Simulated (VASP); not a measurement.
# MgCd3 (Fm-3m) in VASP: notebook, part 2 of 2

VASP 6.6.1.

### Step 3. Single point, PBEsol+D3(BJ)

INCAR

```
SYSTEM = MgCd3
  PREC = Accurate
  ENCUT = 520
  EDIFF = 1E-6
  ISMEAR = 1
  SIGMA = 0.15
  LREAL = .False.
  LASPH = .True.
  NELM = 100
  ALGO = Normal
  ISIF = 2
  LWAVE = .False.
  LCHARG = .True.
  GGA = PS
  IVDW = 12
  LELF = .True.
  LVHAR = .True.
  NBANDS = 27
```

KPOINTS

```
regular mesh
0
Gamma
  6 6 6
  0 0 0
```

POSCAR

```
MgCd3
1.0
    0.0000000000      3.5403250000      3.5403250000
    3.5403250000      0.0000000000      3.5403250000
    3.5403250000      3.5403250000      0.0000000000
Mg Cd
1 3
Direct
    0.5000000000      0.5000000000      0.5000000000
    0.0000000000      0.0000000000      0.0000000000
    0.2500000000      0.2500000000      0.2500000000
    0.7500000000      0.7500000000      0.7500000000
```

Potentials or basis: VASP PAW PBE potentials, release 64 (Mg, Cd).

The run is started by

```bash
$ cat potpaw_PBE.64/Mg/POTCAR potpaw_PBE.64/Cd/POTCAR > POTCAR
$ mpirun -np 1 vasp_std > vasp.out
```

OUTCAR:

```text
SYSTEM = MgCd3
   PREC = Accurate
   ENCUT = 520
   EDIFF = 1E-6
   ISMEAR = 1
   LREAL = .False.
   LASPH = .True.
   NELM = 100
   ISIF = 2
   GGA = PS
   IVDW = 12
 IVDW          = 12

 ion  position               nearest neighbor table
   1  0.500  0.500  0.500-   3 3.07   3 3.07   3 3.07   3 3.07   4 3.07   4 3.07   4 3.07   4 3.07
                             2 3.54   2 3.54   2 3.54   2 3.54   2 3.54   2 3.54
   2  0.000  0.000  0.000-   4 3.07   4 3.07   4 3.07   3 3.07   4 3.07   3 3.07   3 3.07   3 3.07
                             1 3.54   1 3.54   1 3.54   1 3.54   1 3.54   1 3.54
   3  0.250  0.250  0.250-   2 3.07   2 3.07   2 3.07   1 3.07   2 3.07   1 3.07   1 3.07   1 3.07
                             4 3.54   4 3.54   4 3.54   4 3.54   4 3.54   4 3.54
   4  0.750  0.750  0.750-   1 3.07   1 3.07   1 3.07   1 3.07   2 3.07   2 3.07   2 3.07   2 3.07
                             3 3.54   3 3.54   3 3.54   3 3.54   3 3.54   3 3.54

  LATTYP: Found a face centered cubic cell.
 ALAT       =     7.0806500000

  Lattice vectors:

 A1 = (   0.0000000000,   3.5403250000,   3.5403250000)
 A2 = (   3.5403250000,   0.0000000000,   3.5403250000)
 A3 = (   3.5403250000,   3.5403250000,   0.0000000000)

Analysis of symmetry for initial positions (statically):
=====================================================================
 Subroutine PRICEL returns:
 Original cell was already a primitive cell.

 Routine SETGRP: Setting up the symmetry group for a
 face centered cubic supercell.

 Subroutine GETGRP returns: Found 48 space group operations
[... 9 lines left out ...]

 Routine SETGRP: Setting up the symmetry group for a
 face centered cubic supercell.

 Subroutine GETGRP returns: Found 48 space group operations
[... 11 lines left out ...]
                                     Primitive cell

  volume of cell :      88.7482

  direct lattice vectors                    reciprocal lattice vectors
     0.000000000  3.540325000  3.540325000    -0.141229972  0.141229972  0.141229972
     3.540325000  0.000000000  3.540325000     0.141229972 -0.141229972  0.141229972
[... 100 lines left out ...]
     AMIX_MAG =   1.60;   BMIX_MAG =  1.00
  volume/ion in A,a.u.               =      22.19       149.73
  Fermi-wavevector in a.u.,A,eV,Ry     =   1.233908  2.331749 20.715275  1.522530
  Thomas-Fermi vector in A             =   2.368620
   LORBIT       =      0    0 simple, 1 ext, 2 COOP (PROOUT), +10 PAW based schemes
   GGA     = PS    functional components
   LHFCALC =     F    Hartree Fock is set to
   AEXX    =    0.0000 exact exchange contribution
   IVDW    =    12    specifies the selected vdW correction
   LEPSILON=     F    determine dielectric tensor
   LRPA    =     F    only Hartree local field effects (RPA)
 non-spin polarized calculation
 Methfessel and Paxton  Order N= 1 SIGMA  =   0.15
  energy-cutoff  :      520.00
  volume of cell :       88.75
 maximum number of plane-waves:      2421
 NGX is ok and might be reduce to    40
   NGX = 19   NGY = 19   NGZ = 19

 number of electron      38.0000002 magnetization

 Free energy of the ion-electron system (eV)
  ---------------------------------------------------
  ext. energy  EPLUGINS =         0.00000000
  ---------------------------------------------------
  free energy    TOTEN  =        -5.36813564 eV

  energy without entropy =       -5.35798122  energy(sigma->0) =       -5.36475083

 E-fermi :   2.6542     XC(G=0): -10.4661

 val. band max:        2.6405188186   @ k =   0.3333   0.1667   0.0000
 cond. band min:       2.7092325220   @ k =   0.3333   0.3333   0.0000
 fundamental gap:      0.0687137035
 Fermi energy:         2.6542129358

 k-point     1 :       0.0000    0.0000    0.0000
  band No.  band energies     occupation
      1      -6.6842      2.00000
      2      -6.6842      2.00000
      3      -6.4371      2.00000
      4      -6.4371      2.00000
      5      -6.4371      2.00000
      6      -6.4045      2.00000
[... 469 lines left out ...]
     26      11.3103      0.00000
     27      11.3497      0.00000

------------------------ aborting loop because EDIFF is reached ----------------------------------------

 Edisp (eV)   -1.45894

 E8    (eV) :    -0.9742

  FORCE on cell =-STRESS in cart. coord.  units (eV):
  Direction    XX          YY          ZZ          XY          YZ          ZX
  --------------------------------------------------------------------------------------
  -------------------------------------------------------------------------------------
  Total      -2.92785    -2.92785    -2.92785     0.00000     0.00000     0.00000
  in kB     -52.85671   -52.85671   -52.85671     0.00000     0.00000     0.00000
  external pressure =      -52.86 kB  Pullay stress =        0.00 kB

 VOLUME and BASIS-vectors are now :
 -----------------------------------------------------------------------------
  energy-cutoff  :      520.00
  volume of cell :       88.75
      direct lattice vectors                 reciprocal lattice vectors
     0.000000000  3.540325000  3.540325000    -0.141229972  0.141229972  0.141229972
     3.540325000  0.000000000  3.540325000     0.141229972 -0.141229972  0.141229972
     3.540325000  3.540325000  0.000000000     0.141229972  0.141229972 -0.141229972

 POSITION                                       TOTAL-FORCE (eV/Angst)
 -----------------------------------------------------------------------------------
      3.54033      3.54033      3.54033        -0.000000      0.000000     -0.000000
      0.00000      0.00000      0.00000        -0.000000      0.000000     -0.000000
      1.77016      1.77016      1.77016        -0.000000     -0.000000     -0.000000
      5.31049      5.31049      5.31049         0.000000      0.000000      0.000000
 -----------------------------------------------------------------------------------
    total drift:                               -0.000000     -0.000000      0.000000

  FREE ENERGIE OF THE ION-ELECTRON SYSTEM (eV)
  ---------------------------------------------------
  free  energy   TOTEN  =        -6.8270739296 eV

  energy  without entropy=       -6.8169195097  energy(sigma->0) =       -6.82368912
```

It took 60 s on 1 thread of Intel Xeon 6975P-C, shared host; peak memory 0.26 GiB.

Results:

```yaml
Free_energy: -6.8271 eV
Pressure: -5.3 GPa
Band_gap_on_the_k_mesh: none (metal or under the smearing width)
Dispersion_energy_per_atom: -0.365 eV
```

Levels at points of the mesh, in eV from the Fermi level:
```csv
k point,band 15,band 16,band 17,band 18,band 19,band 20,band 21,band 22,band 23,band 24
"(0.00, 0.00, 0.00)",-8.40,-8.38,1.07,1.54,1.54,1.54,1.90,2.39,2.39,2.39
"(0.50, 0.00, 0.00)",-8.33,-5.82,-5.65,0.65,0.65,0.83,1.25,1.32,1.32,6.83
"(0.50, 0.50, 0.00)",-8.28,-4.99,-4.84,-1.96,-1.96,-1.47,-0.21,6.84,6.84,7.79
```

Caveat: three body term missing; the PAW data sets were made with another functional, which shifts forces and pressure a little; pairwise dispersion overbinds metals, which lowers pressure and volume.

### Step 4. Single point, PBEsol+D3(BJ)

INCAR

```
SYSTEM = MgCd3
ALGO = Normal ; EDIFF = 1E-6
ENCUT = 520 ; GGA = PS
ISIF = 2 ; ISMEAR = 1
IVDW = 12 ; LASPH = .True.
LCHARG = .False. ; LREAL = .False.
LWAVE = .False. ; NBANDS = 27
NELM = 100 ; PREC = Accurate
SIGMA = 0.15
```

KPOINTS

```
k-points
0
Gamma
  7 7 7
  0 0 0
```

POSCAR is that of step 3.

The run is started by

```bash
$ cat potpaw_PBE.64/Mg/POTCAR potpaw_PBE.64/Cd/POTCAR > POTCAR
$ mpirun -np 1 vasp_std > vasp.out
```

It took 62 s on 1 thread of Intel Xeon 6975P-C, shared host; peak memory 0.26 GiB.

It converged, with:

```
Free energy                : -6.8586 eV
Pressure                   : -5.5 GPa
Band gap on the k mesh     : none (metal or under the smearing width)
Dispersion energy per atom : -0.365 eV
```

Levels at points of the mesh, in eV from the Fermi level:
```csv
k point,band 17,band 18,band 19,band 20,band 21,band 22
"(0.00, 0.00, 0.00)",1.01,1.48,1.48,1.48,1.85,2.34
```

Caveat: three body term missing; the PAW data sets were made with another functional, which shifts forces and pressure a little; pairwise dispersion overbinds metals, which lowers pressure and volume.

### Step 5. Overview

```csv
k mesh,gap on the mesh (eV),pressure (GPa)
5 × 5 × 5,none,-5.7
6 × 6 × 6,none,-5.3
7 × 7 × 7,none,-5.5
```

Alike in all rows: task single point; level PBEsol+D3(BJ); potentials or basis VASP PAW PBE potentials, release 64 (Mg, Cd); no spin polarisation; cell as given; cutoff (eV) 520; smearing methfessel-paxton 0.15 eV.

Every run on the cell as given and a fine mesh finds a metal.

Caveats: three body term missing; the PAW data sets were made with another functional, which shifts forces and pressure a little; pairwise dispersion overbinds metals, which lowers pressure and volume.

Absolute energies hang on the potentials; compare differences alone.
